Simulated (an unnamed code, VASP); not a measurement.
# W (Tungsten) in two plane-wave programs

Wanted: the spread between two codes on one cell, functional and k mesh. The cell is a member of a volume series, scaled by 1.04 from a relaxed one, so a pressure remains.

Method: plane waves, with VASP 6.6.1 beside it; single point at PBE and band structure at PBE, spin-orbit coupling, in the unnamed code.

**1. The structure**

The structure is cubic, space group Im-3m (No. 229). The conventional cell has a = 3.212 Å, b = 3.212 Å, c = 3.212 Å, α = 90.00°, β = 90.00°, γ = 90.00°. W has 8 W at 2.78 Å nearest.

Structure file:

```
W
1.0
    -1.60617    1.60617    1.60617
     1.60617   -1.60617    1.60617
     1.60617    1.60617   -1.60617
W
1
Direct
  0.00000 0.00000 0.00000
```

**2. VASP: single point, PBE**

With cell and atoms fixed, the geometry can't cause a difference; cores, projectors, grids and the points listed under the comparison can.

Lines of VASP's logs that name or quote its potential files are left out.

INCAR

```
SYSTEM = W
PREC = Accurate
ENCUT = 400
EDIFF = 1E-06
NELM = 100
ISMEAR = 1
SIGMA = 0.2
LREAL = .FALSE.
ALGO = Normal
GGA = PE
NBANDS = 9
LORBIT = 11
LWAVE = .FALSE.
LCHARG = .FALSE.
KPAR = 2
ISIF = 2
```

POSCAR

```
W
1.0
   -1.6061685401      1.6061685401      1.6061685401
    1.6061685401     -1.6061685401      1.6061685401
    1.6061685401      1.6061685401     -1.6061685401
W
1
Direct
    0.0000000000      0.0000000000      0.0000000000
```

KPOINTS

```
Automatic mesh
0
Gamma
9 9 9
0 0 0
```

Potentials, in the order of the species: W (PBE family, release 64).

Started as:

```
$ mpirun -np 2 vasp_std
```

Numbers of over 12 decimals in the logs are rounded to 6 here.

Output:

```text
[banner, memory and clock lines left out]
running    2 mpi-ranks, on    1 nodes
 distrk:  each k-point on    1 cores,    2 groups
 distr:  one band on    1 cores,    1 groups

 POSCAR found type information on POSCAR W
 POSCAR found :  1 types and       1 ions
 LDA part: xc-table for (Slater+PW92), standard interpolation
 POSCAR, INCAR and KPOINTS ok, starting setup
 FFT: planning ... GRIDC
 FFT: planning ... GRID_SOFT
 FFT: planning ... GRID
 WAVECAR not read
 entering main loop
       N       E                     dE             d eps       ncg     rms          rms(c)
DAV:   1     0.321397730840E+01    0.32140E+01   -0.24376E+03   630   0.445E+02
DAV:   2    -0.133952215941E+02   -0.16609E+02   -0.15884E+02   705   0.113E+02
DAV:   3    -0.137331746828E+02   -0.33795E+00   -0.33753E+00   710   0.131E+01
DAV:   4    -0.137339269017E+02   -0.75222E-03   -0.75219E-03   768   0.713E-01
DAV:   5    -0.137339282265E+02   -0.13248E-05   -0.13255E-05   715   0.252E-02    0.191E+01
DAV:   6    -0.132096966619E+02    0.52423E+00   -0.41448E-01   687   0.412E+00    0.912E+00
DAV:   7    -0.130096894833E+02    0.20001E+00   -0.49195E-01   726   0.431E+00    0.441E-01
DAV:   8    -0.130085150175E+02    0.11745E-02   -0.25073E-03   663   0.386E-01    0.163E-01
DAV:   9    -0.130081342462E+02    0.38077E-03   -0.40539E-04   703   0.981E-02    0.454E-02
DAV:  10    -0.130081342574E+02   -0.11213E-07   -0.32210E-05   716   0.418E-02    0.243E-02
DAV:  11    -0.130081319568E+02    0.23006E-05   -0.88364E-07   504   0.109E-02    0.630E-03
DAV:  12    -0.130081320176E+02   -0.60779E-07   -0.32856E-08   341   0.188E-03
   1 F= -.13008132E+02 E0= -.13006134E+02  d E =-.599517E-02
```

OUTCAR, selected parts (step 2):

```text
ion  position               nearest neighbor table
   1  0.000  0.000  0.000-

  LATTYP: Found a body centered cubic cell.
 ALAT       =     3.2123370802

 Subroutine GETGRP returns: Found 48 space group operations
 (whereof 48 operations were pure point group operations)

The static configuration has the point symmetry O_h .

 Found     35 irreducible k-points:

   k-points           NKPTS =     35   k-points in BZ     NKDIM =     35   number of bands    NBANDS=      9

   dimension x,y,z NGX =    18 NGY =   18 NGZ =   18
   dimension x,y,z NGXF=    36 NGYF=   36 NGZF=   36

   ENCUT  =  400.0 eV  29.40 Ry    5.42 a.u.   4.54  4.54  4.54*2*pi/ulx,y,z

   NELECT =       6.0000    total number of electrons

 k-points in reciprocal lattice and weights: Automatic mesh
   0.00000000  0.00000000  0.00000000       0.001
   0.11111111  0.00000000  0.00000000       0.016
   0.22222222  0.00000000  0.00000000       0.016
   0.33333333  0.00000000  0.00000000       0.016
   0.44444444  0.00000000  0.00000000       0.016
   0.11111111  0.11111111  0.00000000       0.033
   0.22222222  0.11111111  0.00000000       0.066
   0.33333333  0.11111111  0.00000000       0.066
   0.44444444  0.11111111  0.00000000       0.033
[...]
-0.44444444 -0.44444444  0.33333333       0.011
  -0.44444444  0.44444444  0.44444444       0.008

 average (electrostatic) potential at core
       1 -38.5369

 E-fermi :   7.3852

 k-point     1 :       0.0000    0.0000    0.0000
  band No.  band energies     occupation
      1      -2.0280      2.00000
      2       6.1531      2.00000
      3       6.1531      2.00000
      4       6.1531      2.00000
      5       9.4371     -0.00000
      6       9.4371     -0.00000
      7      22.4129      0.00000
      8      22.4129      0.00000
      9      22.4129      0.00000

 k-point     2 :       0.1111    0.0000    0.0000
  band No.  band energies     occupation
      1      -1.4867      2.00000
      2       5.8361      2.00000
      3       6.0583      2.00000
      4       6.6942      2.00001
      5       9.0196     -0.00000
      6       9.4532     -0.00000
      7      22.8110      0.00000
      8      23.3582      0.00000
      9      23.5563      0.00000

 k-point     3 :       0.2222    0.0000    0.0000
  band No.  band energies     occupation
      1      -0.1073      2.00000
      2       5.1236      2.00000
      3       5.6443      2.00000
      4       8.2419     -0.00000
      5       8.7884     -0.00000
      6       9.5703     -0.00000
      7      22.7031      0.00000
      8      24.0731      0.00000
    ...

  Total       -1.1598581     -1.1598581     -1.1598581      0.0000000     -0.0000000      0.0000000
  in kB     -112.1197448   -112.1197448   -112.1197448      0.0000000     -0.0000000      0.0000000
  external PRESSURE =    -112.1197448 kB  Pullay stress =       0.0000000 kB

  energy-cutoff  :      400.00
  volume of cell :       16.57
      direct lattice vectors                 reciprocal lattice vectors
    -1.606168540  1.606168540  1.606168540     0.000000000  0.311299834  0.311299834
     1.606168540 -1.606168540  1.606168540     0.311299834  0.000000000  0.311299834
     1.606168540  1.606168540 -1.606168540     0.311299834  0.311299834  0.000000000

 POSITION                                       TOTAL-FORCE (eV/Angst)
 -----------------------------------------------------------------------------------
      0.00000      0.00000      0.00000        -0.000000      0.000000     -0.000000
 -----------------------------------------------------------------------------------
    total drift:                                0.000000     -0.000000      0.000000

  FREE ENERGIE OF THE ION-ELECTRON SYSTEM (eV)
  ---------------------------------------------------
  free  energy   TOTEN  =       -13.0081320176 eV

  energy  without entropy=      -13.0021368447  energy(sigma->0) =      -13.00613363

 total charge
# of ion       s       p       d       tot
------------------------------------------
    1        0.655   0.681   4.065   5.401

[... 3 further parts left out ...]
```

The scan keeps the cell's shape and the fractional positions fixed. The data set W keeps the semicore shell frozen, which is cheaper and a little less accurate.

**3. The unnamed code: single point, PBE**

The unnamed code runs on its default PAW (the set named soft_2) files.

The same cell, functional, mesh and smearing now go to the unnamed code, which takes its cutoff from its data sets.

input.yaml

```yaml
crystal:
  lattice:
    - [-1.6061685401, 1.6061685401, 1.6061685401]
    - [1.6061685401, -1.6061685401, 1.6061685401]
    - [1.6061685401, 1.6061685401, -1.6061685401]
  atoms:
    - { symbol: W, position: [0.0, 0.0, 0.0] }
hamiltonian:
  xc: pbe
  pseudopotentials: { kind: paw }
kpoints:
  mp_grid: { grid: [9, 9, 9] }
scf:
  occupations: { method: methfessel_paxton, width: 0.2 }
  n_extra_bands: 4
output:
  forces: true
  stress: true
  eigenvalues: true
```

Started as:

```
$ dft run input.yaml --threads 2 --pin off --max-ram 4608MiB --backend cpu --events-out ev --progress --plain --runs-dir out
```

Output:

```text
scf.n_extra_bands = 4 over 7 filled bands (N_el = 14.0): the run solves 11 bands
Engine: dft, aarch64-unknown-linux-gnu
Pseudopotentials: kind: paw
Pseudopotential: W, paw, valence charge 14, recommended cutoff 420 eV (normal), W.paw
Functional definition: PBE
  parameter kappa = 0.804
  parameter beta = 0.066725
  exchange = pbe_x(kappa = kappa, mu = beta*pi^2/3)
  correlation = pbe_c(beta = beta)
Crystal: 1 atoms, lattice volume = 16.574 Å³
Basis set: ecut = 420 eV, 321 PW (Γ), exchange–correlation on 40×40×40 points (8 copies of the dense FFT grid, shifted against one another)
Bands: 11, of which v1, the nominal top of the filled ones, is band 7 counted from 1 (6 counted from 0)
Symmetry: 48 space group operations
Space group: Im-3m (ITA 229), of the structure as read, at distance tolerance 2.5e-5 Å
k-points: 35 of 729
Non-local potential: W, projectors of the file, l = 0: 3, l = 1: 2, l = 2: 2, l = 3: 1
PAW form: soft (Blöchl's): semilocal exchange-correlation on the pseudo side does not see the compensation charge
PAW one-centre angular grid: W, 590 points (default); XC on 64 Gauss nodes
Initial density: superposition of atomic densities (neutral atoms: chi_scale 0, normalization atom), corrected by the library's trained network
Initial wavefunctions: pseudopotential atomic-orbital guess
Functional: x = pbe(κ = 0.804, μ = 0.219515), c = pbe(β = 0.066725)
SCF iter   1: F=—  HF=-10384.824570 eV  |F-HF|=—  |Δ(HF+E_count)|=         —  Δρ=1.40e-3  dr2=9.92e-5  ethr=1.77e-3  ⟨swp⟩=5.0  Hψ=2038  notcnv=0
preconditioner: auto → none  [insulator: Δε(μ)=0.394 eV  Ē_g=8.638 eV  σ=0.200 eV  W_gap=0.60  n_scr=0 (ndim 8)  ℏωp=22.3 eV  f_vac=0.000  D(μ)=1.07/eV (n_scr^D=12)  ε∞_Penn≈7.7]
SCF iter   2: F=—  HF=-10384.824321 eV  |F-HF|=—  |Δ(HF+E_count)|=   2.49e-4  S|Δr|=    0.00e0  Δρ=7.36e-4  dr2=2.60e-5  ethr=7.08e-7  ⟨swp⟩=2.1  Hψ=882  notcnv=0
SCF iter   3: F=—  HF=-10384.824353 eV  |F-HF|=—  |Δ(HF+E_count)|=   3.17e-5  S|Δr|=    0.00e0  Δρ=1.45e-4  dr2=2.54e-6  ethr=1.86e-7  ⟨swp⟩=2.0  Hψ=593  notcnv=0
SCF iter   4: F=—  HF=-10384.824352 eV  |F-HF|=—  |Δ(HF+E_count)|=   1.06e-6  S|Δr|=    0.00e0  Δρ=4.52e-5  dr2=3.66e-7  ethr=1.82e-8  ⟨swp⟩=2.0  Hψ=619  notcnv=0
SCF iter   5: F=-10384.824352 eV  HF=-10384.824352 eV  |F-HF|=1.43e-9  |Δ(HF+E_count)|=   1.60e-7  S|Δr|=    0.00e0  Δρ=9.18e-6  dr2=4.31e-9  ethr=7.14e-10  ⟨swp⟩=5.7  Hψ=1874  notcnv=0
SCF 1 converged in 5 iterations: F = -10384.824352 eV  dr2 = 4.31e-9
  greatest PAW one-centre occupation: 1.000 electrons in one spin orbital (limit 2), on the W atom at site 0 (counted from 0), in its partial waves of l = 0
SCF converged after 5 iterations
Stability not checked: this state was not tested for a lower state beside it, because cold or Methfessel-Paxton smearing, or corrected tetrahedra, fill the levels in a way that the test cannot read (fill_not_monotonic; see scf.lower_state_search)
Free energy (F): -10384.824352 eV
Harris-Foulkes:  -10384.824352 eV  (|F-HF|=1.43e-9)
Internal energy: -10384.818380 eV  (E = F + TS)
E sigma→0 (E₀):  -10384.822859 eV
Entropy (-TS):   -0.005971 eV (-5.971 meV/atom)
Fermi energy:    21.559394 eV
--- Per-component energies (eV) ---
  E_band       = -96.637370
  E_kinetic    = 448.130571
  E_local      = -629.376090  (includes V_loc(G=0)·N_el)
  E_nonlocal   = 0.149863
  E_hartree    = 223.605240
  E_xc         = -266.362079
  E_vxc        = -238.022503  (∫ρ·V_xc dr)
  E_paw        = -8562.266908  (= ΣΔE_a)
  E_vpaw       = -124.729415  (= ΣTr[D̂ρ^β])
  E_aug_tail   = -0.000062  (compensation charges beyond the density's cutoff)
  E_ewald      = -1598.698915
  E_smearing   = -0.005971  (= −TS)
  E_closure    = 0.000000  (closes the sum)
  Σ components = -10384.824352   (vs F -10384.824352, Δ=0.00e0)
--- Forces (eV/Å), atoms counted from 1 ---
  atom   1  W     -0.00000000     0.00000000     0.00000000
  max |Σ_I F_I| component: 1.36e-31 eV/Å
--- Stress (GPa, compression-positive) ---
       -7.831256      -0.000000       0.000000
       -0.000000      -7.831256       0.000000
        0.000000      -0.000000      -7.831256
  P = ⅓ Tr σ = -7.8313 GPa (-78.313 kbar)
--- Band table (eV; the first three rows and the last of 35) ---
  k-point 0: bands = [... 3 lower, -16.3262, 12.1228, 20.3369, 20.3369, 20.3369, 23.6495, 23.6495, 35.9103]
  k-point 1: bands = [... 3 lower, -16.3267, 12.6765, 20.0162, 20.2388, 20.8787, 23.2211, 23.6630, 36.3210]
  k-point 2: bands = [... 3 lower, -16.3281, 14.0720, 19.2978, 19.8182, 22.4283, 22.9886, 23.7776, 36.3347]
  k-point 34: bands = [... 3 lower, -17.0870, 16.1646, 16.2320, 25.2749, 25.2749, 26.0737, 28.4600, 30.7847]
```

Wall time 0.58 s (2 threads of Arm Neoverse N1, shared host); peak memory 0.25 GiB.

The column dr2 measures how far the density is from self-consistency, as an energy; F and HF (Harris–Foulkes) agree once it is small.

The run ends at a pressure of -7.83 GPa.

**4. Side by side**

Known differences besides the PAW data sets themselves: the data sets hold 14 valence electrons in the unnamed code (default PAW (the set named soft_2) files) and 6 in VASP; the cutoff is 420 eV in the unnamed code and 400 eV in VASP; VASP leaves aspherical gradient terms in its spheres out (LASPH is not set), the unnamed code keeps them. Total energies have different zeros and are not compared.

Both answers:

```tsv
quantity	unnamed code	VASP	difference
pressure (GPa)	-7.83	-11.21	+3.38
```

The unnamed code's pressure holds a Pulay correction of 0.07 GPa; VASP's holds none.

**5. Further runs**

The difference is large enough to ask for its cause, so further runs change the set-up of one program at a time, as the table lists.

```tsv
run	difference in pressure (GPa)
as above	3.4
The unnamed code's larger PAW set (cutoff 880 eV)	3.6
norm-conserving potentials (cutoff 1007 eV)	3.5
```

Wall times of the further runs, in the table's order: the unnamed code 1.8 s and the unnamed code 1.2 s, on 2 threads of Arm Neoverse N1, shared host.

[end of part 1 of 2]

[Lines on the potential files, build, host, timing and source positions are cut from VASP's logs without a mark.]

[Logs are printed without paths, hosts, clocks, repeated set-up lines and the standing remarks that a program may print on its own settings, such as how far it seeks lower states.]

[Hosts, paths, dates, database ids (printed as entryN), source tags and the programs' standing remarks are cut or masked in the printed files.]
